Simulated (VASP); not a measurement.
# TaO2 (P4_2/mnm) in VASP: further runs, part 3 of 3

VASP 6.6.1.

## Step 4: Single point, PBEsol (strain -0.080 along x and y, +0.080 along z)

Input file INCAR:

```
PREC = Accurate
ENCUT = 520
EDIFF = 1E-6
ISMEAR = 0
SIGMA = 0.15
LREAL = False
LASPH = True
NELM = 80
ALGO = Normal
ISIF = 2
LWAVE = False
LCHARG = False
GGA = PS
NBANDS = 32
```

Input file KPOINTS:

```
regular mesh
0
Gamma
  10 10 16
```

Input file POSCAR:

```
TaO2
1.0
    4.5548691946      0.0000000000      0.0000000000
    0.0000000000      4.5548691946      0.0000000000
    0.0000000000      0.0000000000      3.0788900707
Ta O
2 4
Direct
    0.0000000000      0.0000000000      0.5000000000
    0.5000000000      0.5000000000      0.0000000000
    0.7134360094      0.2865639906      0.5000000000
    0.2865639906      0.7134360094      0.5000000000
    0.2134360094      0.2134360094      0.0000000000
    0.7865639906      0.7865639906      0.0000000000
```

Potentials or basis: VASP PAW PBE potentials, release 64 (Ta_pv, O).

Started as:

```console
cat potpaw_PBE.64/Ta_pv/POTCAR potpaw_PBE.64/O/POTCAR > POTCAR
mpirun -np 1 vasp_std > vasp.out
```

OUTCAR:

```text
PREC = Accurate
   ENCUT = 520
   EDIFF = 1E-6
   ISMEAR = 0
   LREAL = False
   LASPH = True
   NELM = 80
   ISIF = 2
   GGA = PS

 ion  position               nearest neighbor table
   1  0.000  0.000  0.500-   3 1.85   4 1.85   5 2.06   6 2.06   5 2.06   6 2.06   2 3.57   2 3.57
                             2 3.57   2 3.57   2 3.57   2 3.57   2 3.57   2 3.57
   2  0.500  0.500  0.000-   5 1.85   6 1.85   3 2.06   4 2.06   3 2.06   4 2.06   1 3.57   1 3.57
                             1 3.57   1 3.57   1 3.57   1 3.57   1 3.57   1 3.57
   3  0.713  0.287  0.500-   1 1.85   2 2.06   2 2.06
   4  0.287  0.713  0.500-   1 1.85   2 2.06   2 2.06
   5  0.213  0.213  0.000-   2 1.85   1 2.06   1 2.06
   6  0.787  0.787  0.000-   2 1.85   1 2.06   1 2.06

  LATTYP: Found a simple tetragonal cell.
 ALAT       =     4.5548691946
 C/A-ratio  =     0.6759557606

  Lattice vectors:

 A1 = (   4.5548691946,   0.0000000000,   0.0000000000)
 A2 = (   0.0000000000,   4.5548691946,   0.0000000000)
 A3 = (   0.0000000000,   0.0000000000,   3.0788900707)

Analysis of symmetry for initial positions (statically):
=====================================================================
 Subroutine PRICEL returns:
 Original cell was already a primitive cell.

 Routine SETGRP: Setting up the symmetry group for a
 simple tetragonal supercell.

 Subroutine GETGRP returns: Found 16 space group operations
 (whereof  8 operations were pure point group operations)
 out of a pool of 16 trial point group operations.

The static configuration has the point symmetry D_2h.
 The point group associated with its full space group is D_4h.

Analysis of symmetry for dynamics (positions and initial velocities):
=====================================================================
 Subroutine PRICEL returns:
 Original cell was already a primitive cell.

 Routine SETGRP: Setting up the symmetry group for a
 simple tetragonal supercell.

 Subroutine GETGRP returns: Found 16 space group operations
 (whereof  8 operations were pure point group operations)
 out of a pool of 16 trial point group operations.

The dynamic configuration has the point symmetry D_2h.
 The point group associated with its full space group is D_4h.

 Subroutine INISYM returns: Found 16 space group operations
 (whereof  8 operations are pure point group operations),
 and found     1 'primitive' translations

----------------------------------------------------------------------------------------

                                     Primitive cell

  volume of cell :      63.8772

  direct lattice vectors                    reciprocal lattice vectors
     4.554869195  0.000000000  0.000000000     0.219545273  0.000000000  0.000000000
     0.000000000  4.554869195  0.000000000     0.000000000  0.219545273  0.000000000
     0.000000000  0.000000000  3.078890071     0.000000000  0.000000000  0.324792369

  length of vectors
     4.554869195  4.554869195  3.078890071     0.219545273  0.219545273  0.324792369

  position of ions in fractional coordinates (direct lattice)
     0.000000000  0.000000000  0.500000000
     0.500000000  0.500000000  0.000000000
     0.713436009  0.286563991  0.500000000
     0.286563991  0.713436009  0.500000000
     0.213436009  0.213436009  0.000000000
     0.786563991  0.786563991  0.000000000

  ion indices of the primitive-cell ions
   primitive index   ion index
                 1           1
                 2           2
                 3           3
                 4           4
[... 54 lines left out ...]
  0.200000  0.000000  0.062500      8.000000
 [... further k-points ...]
   k-points           NKPTS =    189   k-points in BZ     NKDIM =    189   number of bands    NBANDS=     32
   number of dos      NEDOS =    301   number of ions     NIONS =      6
   total plane-waves  NPLWV =  31104
   dimension x,y,z NGX =    36 NGY =   36 NGZ =   24
   dimension x,y,z NGXF=    72 NGYF=   72 NGZF=   48
   ions per type =               2   4
   NGX,Y,Z   is equivalent  to a cutoff of  13.14, 13.14, 12.96 a.u.
   NGXF,Y,Z  is equivalent  to a cutoff of  26.28, 26.28, 25.92 a.u.
 SYSTEM =  unknown system
   PREC   = accura    normal or accurate (medium, high low for compatibility)
   ISTART =      0    job   : 0-new  1-cont  2-samecut
   ICHARG =      2    charge: 1-file 2-atom 10-const
   ISPIN  =      1    spin polarized calculation?
   LNONCOLLINEAR =      F non collinear calculations
   LSORBIT =      F    spin-orbit coupling
   LASPH  =      T    aspherical Exc in radial PAW
   ENCUT  =  520.0 eV  38.22 Ry    6.18 a.u.   8.47  8.47  5.72*2*pi/ulx,y,z
   NELM   =     80;   NELMIN=  2; NELMDL= -5     # of ELM steps
   EDIFF  = 0.1E-05   stopping-criterion for ELM
   LREAL  =      F    real-space projection
   EDIFFG = 0.1E-04   stopping-criterion for IOM
   NSW    =      0    number of steps for IOM
   IBRION =     -1    ionic relax: 0-MD 1-quasi-New 2-CG
   NFREE  =      0    steps in history (QN), initial steepest desc. (CG)
   ISIF   =      2    stress and relaxation
   ISYM   =      2    0-nonsym 1-usesym 2-fastsym
   POTIM  = 0.5000    time-step for ionic-motion
   TEBEG  =    0.0;   TEEND  =   0.0 temperature during run
   PSTRESS=    0.0 pullay stress
   NELECT =      46.0000    total number of electrons
   NUPDOWN=      -1.0000    fix difference up-down
   EMIN   =  10.00;   EMAX   =-10.00  energy-range for DOS
   EFERMI =   0.00;   METHOD = LEGACY
   ISMEAR =     0;   SIGMA  =   0.15  broadening in eV -4-tet -1-fermi 0-gaus
   EFERMI_NEDOS =   21; number of points for ismear=-14 and -15
   IALGO  =     38    algorithm
   IMIX   =      4    mixing-type and parameters
     AMIX     =   0.40;   BMIX     =  1.00
     AMIX_MAG =   1.60;   BMIX_MAG =  1.00
  volume/ion in A,a.u.               =      10.65        71.84
  Fermi-wavevector in a.u.,A,eV,Ry     =   1.467390  2.772964 29.296504  2.153232
  Thomas-Fermi vector in A             =   2.583013
   LORBIT       =      0    0 simple, 1 ext, 2 COOP (PROOUT), +10 PAW based schemes
   GGA     = PS    functional components
   LHFCALC =     F    Hartree Fock is set to
   AEXX    =    0.0000 exact exchange contribution
   IVDW    =     0    specifies the selected vdW correction
   LEPSILON=     F    determine dielectric tensor
   LRPA    =     F    only Hartree local field effects (RPA)
 non-spin polarized calculation
 Gauss-broadening in eV      SIGMA  =   0.15
  energy-cutoff  :      520.00
  volume of cell :       63.88
 maximum number of plane-waves:      1740
 NGX is ok and might be reduce to    36
   NGX = 17   NGY = 17   NGZ = 11

 number of electron      46.0000004 magnetization

 Free energy of the ion-electron system (eV)
  ---------------------------------------------------
  ext. energy  EPLUGINS =         0.00000000
  ---------------------------------------------------
  free energy    TOTEN  =       -60.10751787 eV

  energy without entropy =      -60.07167495  energy(sigma->0) =      -60.08959641

 E-fermi :   7.2585     XC(G=0): -12.2697

 val. band max:        7.2541226846   @ k =   0.3000   0.3000   0.3125
 cond. band min:       7.2606513712   @ k =   0.3000   0.2000   0.2500
 fundamental gap:      0.0065286866
 Fermi energy:         7.2584556362

 k-point     1 :       0.0000    0.0000    0.0000
  band No.  band energies     occupation
      1     -29.8382      2.00000
      2     -29.8382      2.00000
      3     -29.1730      2.00000
      4     -29.1730      2.00000
      5     -29.1674      2.00000
      6     -29.0831      2.00000
[... 829 lines left out ...]
     31      13.2399      0.00000
     32      13.3021      0.00000

 [... further k-points ...]

------------------------ aborting loop because EDIFF is reached ----------------------------------------

  FORCE on cell =-STRESS in cart. coord.  units (eV):
  Direction    XX          YY          ZZ          XY          YZ          ZX
  --------------------------------------------------------------------------------------
  -------------------------------------------------------------------------------------
  Total       20.8477226     20.8477226      1.2265617      0.0000000      0.0000000      0.0000000
  in kB      522.9054887    522.9054887     30.7647928      0.0000000      0.0000000      0.0000000
  external PRESSURE =     358.8585901 kB  Pullay stress =       0.0000000 kB

 VOLUME and BASIS-vectors are now :
 -----------------------------------------------------------------------------
  energy-cutoff  :      520.00
  volume of cell :       63.88
      direct lattice vectors                 reciprocal lattice vectors
     4.554869195  0.000000000  0.000000000     0.219545273  0.000000000  0.000000000
     0.000000000  4.554869195  0.000000000     0.000000000  0.219545273  0.000000000
     0.000000000  0.000000000  3.078890071     0.000000000  0.000000000  0.324792369

 POSITION                                       TOTAL-FORCE (eV/Angst)
 -----------------------------------------------------------------------------------
      0.00000      0.00000      1.53945         0.000000      0.000000      0.000000
      2.27743      2.27743      0.00000         0.000000      0.000000      0.000000
      3.24961      1.30526      1.53945        -2.229205      2.229205     -0.000000
      1.30526      3.24961      1.53945         2.229205     -2.229205      0.000000
      0.97217      0.97217      0.00000        -2.229205     -2.229205      0.000000
      3.58270      3.58270      0.00000         2.229205      2.229205     -0.000000
 -----------------------------------------------------------------------------------
    total drift:                                0.000000     -0.000000     -0.000000

  FREE ENERGIE OF THE ION-ELECTRON SYSTEM (eV)
  ---------------------------------------------------
  free  energy   TOTEN  =       -60.1075178719 eV

  energy  without entropy=      -60.0716749531  energy(sigma->0) =      -60.08959641
```

OSZICAR:

```text
N       E                     dE             d eps       ncg     rms          rms(c)
DAV:   1     0.414701784818E+03    0.41470E+03   -0.26199E+04 12096   0.150E+03
DAV:   2    -0.427914308668E+02   -0.45749E+03   -0.44100E+03 14768   0.432E+02
DAV:   3    -0.687066937809E+02   -0.25915E+02   -0.25619E+02 15008   0.103E+02
DAV:   4    -0.690063810230E+02   -0.29969E+00   -0.29909E+00 14304   0.118E+01
DAV:   5    -0.690106184327E+02   -0.42374E-02   -0.42357E-02 15592   0.121E+00    0.500E+01
DAV:   6    -0.603312300993E+02    0.86794E+01   -0.36680E+01 13832   0.411E+01    0.209E+01
DAV:   7    -0.601786630578E+02    0.15257E+00   -0.14639E+00 13768   0.808E+00    0.132E+01
DAV:   8    -0.601150225606E+02    0.63640E-01   -0.19721E-01 14928   0.358E+00    0.249E+00
DAV:   9    -0.601075786660E+02    0.74439E-02   -0.24603E-02 14016   0.109E+00    0.332E-01
DAV:  10    -0.601074683922E+02    0.11027E-03   -0.14683E-03 15288   0.302E-01    0.163E-01
DAV:  11    -0.601075128444E+02   -0.44452E-04   -0.11435E-04 13752   0.773E-02    0.317E-02
DAV:  12    -0.601075177401E+02   -0.48956E-05   -0.62964E-06 14832   0.183E-02    0.291E-03
DAV:  13    -0.601075178719E+02   -0.13181E-06   -0.81029E-07  8120   0.584E-03
   1 F= -.60107518E+02 E0= -.60089596E+02  d E =-.358429E-01
```

stdout:

```text
POSCAR found type information on POSCAR TaO
 POSCAR found :  2 types and       6 ions
 scaLAPACK will be used
 -----------------------------------------------------------------------------
|                                                                             |
|                                                                             |
|     You enforced a specific xc type in the INCAR file but a different       |
|     I HOPE YOU KNOW WHAT YOU ARE DOING!                                     |
|                                                                             |
 -----------------------------------------------------------------------------

 LDA part: xc-table for (Slater+PW92), standard interpolation
 POSCAR, INCAR and KPOINTS ok, starting setup
 FFT: planning ... GRIDC
 FFT: planning ... GRID_SOFT
 FFT: planning ... GRID
 WAVECAR not read
 entering main loop
```

Run time: 6.6 min. Hardware: 1 thread of Intel Xeon 8259CL, shared host; peak memory 0.4 GiB.

Results:

```
Free energy            : -60.1075 eV
Pressure               : 35.9 GPa
Largest force          : 3.153 eV/Å
Band gap on the k mesh : zero (bands 23 and 24 overlap by 2.92 eV)
```

Forces in eV/Å, atoms in the order of the input:
```
Ta   0.000  0.000  0.000
Ta   0.000  0.000  0.000
O   -2.229  2.229  0.000
O    2.229 -2.229  0.000
O   -2.229 -2.229  0.000
O    2.229  2.229  0.000
```

Stress tensor (GPa, compression positive):
```
52.29  0.00  0.00
 0.00 52.29  0.00
 0.00  0.00  3.08
```

Levels at points of the mesh, in eV from the Fermi level:
| k point | band 20 | band 21 | band 22 | band 23 | band 24 | band 25 | band 26 | band 27 |
| --- | --- | --- | --- | --- | --- | --- | --- | --- |
| (0.00, 0.00, 0.00) | -4.69 | -4.69 | -4.27 | -1.57 | -0.99 | 0.36 | 0.59 | 0.59 |
| (0.50, 0.00, 0.00) | -6.39 | -4.91 | -4.91 | -0.46 | -0.46 | 1.99 | 1.99 | 2.04 |
| (0.50, 0.50, 0.00) | -5.61 | -5.14 | -5.14 | -1.22 | -1.22 | 0.74 | 0.74 | 2.42 |
| (0.00, 0.00, 0.50) | -6.57 | -5.24 | -5.24 | 1.70 | 1.70 | 1.84 | 1.84 | 1.84 |
| (0.50, 0.00, 0.50) | -6.00 | -5.27 | -5.27 | -0.53 | -0.53 | 2.01 | 2.01 | 2.65 |
| (0.50, 0.50, 0.50) | -5.98 | -4.74 | -4.74 | 0.93 | 0.93 | 1.21 | 1.21 | 2.07 |

Caveat: the cell differs from its parent crystal (strain -0.080 along x and y, +0.080 along z); the stress differs along the axes, from 3 to 52 GPa; the PAW data sets were made with another functional, which shifts forces and pressure a little; spin-orbit coupling is left out, which moves the levels of the heavy elements.

## Step 5: Single point, PBEsol (strain +0.000 along x and y, -0.080 along z)

Input file INCAR:

```
SYSTEM = TaO2
PREC     = Accurate       ! precision mode
ENCUT    = 520            ! plane-wave cutoff, eV
EDIFF    = 1E-6           ! SCF threshold, eV
ISMEAR   = 0              ! smearing method
SIGMA    = 0.15           ! smearing width, eV
LREAL    = .FALSE.        ! projectors in reciprocal space
LASPH    = .TRUE.         ! aspherical terms in the spheres
NELM     = 60             ! most SCF steps
ALGO     = Normal         ! electronic algorithm
ISIF     = 2              ! what is computed and relaxed
LWAVE    = .FALSE.        ! write WAVECAR
LCHARG   = .FALSE.        ! write CHGCAR
GGA      = PS             ! functional
NBANDS   = 32             ! bands
```

Input file KPOINTS:

```
regular mesh
0
G
  10 10 16
  0 0 0
```

POSCAR: that of step 4 with these lines changed.

```diff
@@ -2,5 +2,5 @@
 1.0
-    4.5548691946      0.0000000000      0.0000000000
-    0.0000000000      4.5548691946      0.0000000000
-    0.0000000000      0.0000000000      3.0788900707
+    4.9509447767      0.0000000000      0.0000000000
+    0.0000000000      4.9509447767      0.0000000000
+    0.0000000000      0.0000000000      2.6227582083
 Ta O
```

Started as:

```console
cat potpaw_PBE.64/Ta_pv/POTCAR potpaw_PBE.64/O/POTCAR > POTCAR
mpirun -np 1 vasp_std > vasp.out
```

Run time: 7.9 min. Hardware: 1 thread of Intel Xeon 8259CL, shared host; peak memory 0.4 GiB.

It converged, with:

```yaml
Free_energy: -60.8826 eV
Pressure: 30.6 GPa
Largest_force: 1.337 eV/Å
Band_gap_on_the_k_mesh: zero (bands 23 and 24 overlap by 3.28 eV)
```

Forces in eV/Å, atoms in the order of the input:
```
Ta   0.000  0.000  0.000
Ta   0.000  0.000  0.000
O    0.945 -0.945  0.000
O   -0.945  0.945  0.000
O    0.945  0.945  0.000
O   -0.945 -0.945  0.000
```

Stress tensor (GPa, compression positive):
```
18.48  0.00  0.00
 0.00 18.48  0.00
 0.00  0.00 54.87
```

Levels at points of the mesh, in eV from the Fermi level:
| k point | band 21 | band 22 | band 23 | band 24 | band 25 | band 26 |
| --- | --- | --- | --- | --- | --- | --- |
| (0.00, 0.00, 0.00) | -3.34 | -3.16 | -2.27 | -2.04 | 0.84 | 3.00 |
| (0.50, 0.00, 0.00) | -3.75 | -3.75 | -1.23 | -1.23 | 2.91 | 2.91 |
| (0.50, 0.50, 0.00) | -3.43 | -3.43 | -2.20 | -2.20 | 3.05 | 3.05 |
| (0.00, 0.00, 0.50) | -4.49 | -4.49 | 1.06 | 1.06 | 1.92 | 1.92 |
| (0.50, 0.00, 0.50) | -4.26 | -4.26 | -0.66 | -0.66 | 2.49 | 2.49 |
| (0.50, 0.50, 0.50) | -3.92 | -3.92 | 0.51 | 0.51 | 1.43 | 1.43 |

Caveat: the cell differs from its parent crystal (strain +0.000 along x and y, -0.080 along z); the stress differs along the axes, from 18 to 55 GPa; the PAW data sets were made with another functional, which shifts forces and pressure a little; spin-orbit coupling is left out, which moves the levels of the heavy elements.

## Step 6: Single point, PBEsol (strain +0.040 along x and y, +0.080 along z)

Input file INCAR:

```
SYSTEM = TaO2
PREC = Accurate ; ENCUT = 520
EDIFF = 1E-7 ; ISMEAR = 0
SIGMA = 0.15 ; LREAL = .False.
LASPH = .True. ; NELM = 80
ALGO = Normal ; ISIF = 2
LWAVE = .False. ; LCHARG = .False.
GGA = PS ; NBANDS = 32
```

Input file KPOINTS:

```
regular mesh
0
Gamma
  10 10 16
  0 0 0
```

POSCAR: that of step 5 with these lines changed.

```diff
@@ -2,5 +2,5 @@
 1.0
-    4.9509447767      0.0000000000      0.0000000000
-    0.0000000000      4.9509447767      0.0000000000
-    0.0000000000      0.0000000000      2.6227582083
+    5.1489825678      0.0000000000      0.0000000000
+    0.0000000000      5.1489825678      0.0000000000
+    0.0000000000      0.0000000000      3.0788900707
 Ta O
```

Potentials or basis: VASP PAW PBE potentials, release 64 (Ta_pv, O).

Started as:

```console
cat potpaw_PBE.64/Ta_pv/POTCAR potpaw_PBE.64/O/POTCAR > POTCAR
mpirun -np 1 vasp_std > vasp.out
```

Wall time 15 min (1 thread of AMD EPYC 7R13, shared host); peak memory 0.45 GiB.

It converged, with:

```
Free energy            : -60.4892 eV
Pressure               : -30.1 GPa
Largest force          : 0.429 eV/Å
Band gap on the k mesh : zero (bands 23 and 24 overlap by 2.22 eV)
```

Forces on the atoms (eV/Å):
```
Ta   0.000  0.000  0.000
Ta   0.000  0.000  0.000
O   -0.303  0.303  0.000
O    0.303 -0.303  0.000
O   -0.303 -0.303  0.000
O    0.303  0.303  0.000
```

Stress tensor (GPa, compression positive):
```
-27.75   0.00   0.00
  0.00 -27.75   0.00
  0.00   0.00 -34.72
```

Levels at points of the mesh, in eV from the Fermi level:
```csv
k point,band 21,band 22,band 23,band 24,band 25,band 26
"(0.00, 0.00, 0.00)",-3.47,-2.80,-1.38,-1.00,0.29,1.09
"(0.50, 0.00, 0.00)",-3.43,-3.43,-0.58,-0.58,1.73,1.73
"(0.50, 0.50, 0.00)",-3.83,-3.83,-1.22,-1.22,1.13,1.13
"(0.00, 0.00, 0.50)",-3.97,-3.97,1.00,1.00,1.25,1.25
"(0.50, 0.00, 0.50)",-3.73,-3.73,-0.42,-0.42,1.78,1.78
"(0.50, 0.50, 0.50)",-3.43,-3.43,0.61,0.61,0.87,0.87
```

Caveat: the cell differs from its parent crystal (strain +0.040 along x and y, +0.080 along z); the stress differs along the axes, from -35 to -28 GPa; the PAW data sets were made with another functional, which shifts forces and pressure a little; spin-orbit coupling is left out, which moves the levels of the heavy elements.

## Step 7: Summary

```csv
cell,gap on the mesh (eV),pressure (GPa),largest force (eV/Å)
"a = 4.555, b = 4.555, c = 2.965 Å, 6 atoms",none,50.6,2.57
"a = 4.753, b = 4.753, c = 2.737 Å, 6 atoms",none,45.9,0.41
"a = 4.555, b = 4.555, c = 3.079 Å, 6 atoms",none,35.9,3.15
"a = 4.951, b = 4.951, c = 2.623 Å, 6 atoms",none,30.6,1.34
"a = 5.149, b = 5.149, c = 3.079 Å, 6 atoms",none,-30.1,0.43
```

Alike in all rows: task single point; level PBEsol; potentials or basis VASP PAW PBE potentials, release 64 (Ta_pv, O); no spin polarisation; k mesh 10 × 10 × 16; cutoff (eV) 520; smearing gaussian 0.15 eV.

Caveats: the PAW data sets were made with another functional, which shifts forces and pressure a little; spin-orbit coupling is left out, which moves the levels of the heavy elements; the stress differs along the axes, from 22 to 65 GPa (at least some runs); the cell stands under pressure (at least some runs); the stress differs along the axes, from 3 to 52 GPa (at least some runs); the stress differs along the axes, from 18 to 55 GPa (at least some runs); the stress differs along the axes, from -35 to -28 GPa (at least some runs).

Total energies depend on the potentials used, so only differences within one code and one set of settings carry meaning.

The gap in the log of VASP goes by the Fermi energy; the results here count the filled bands.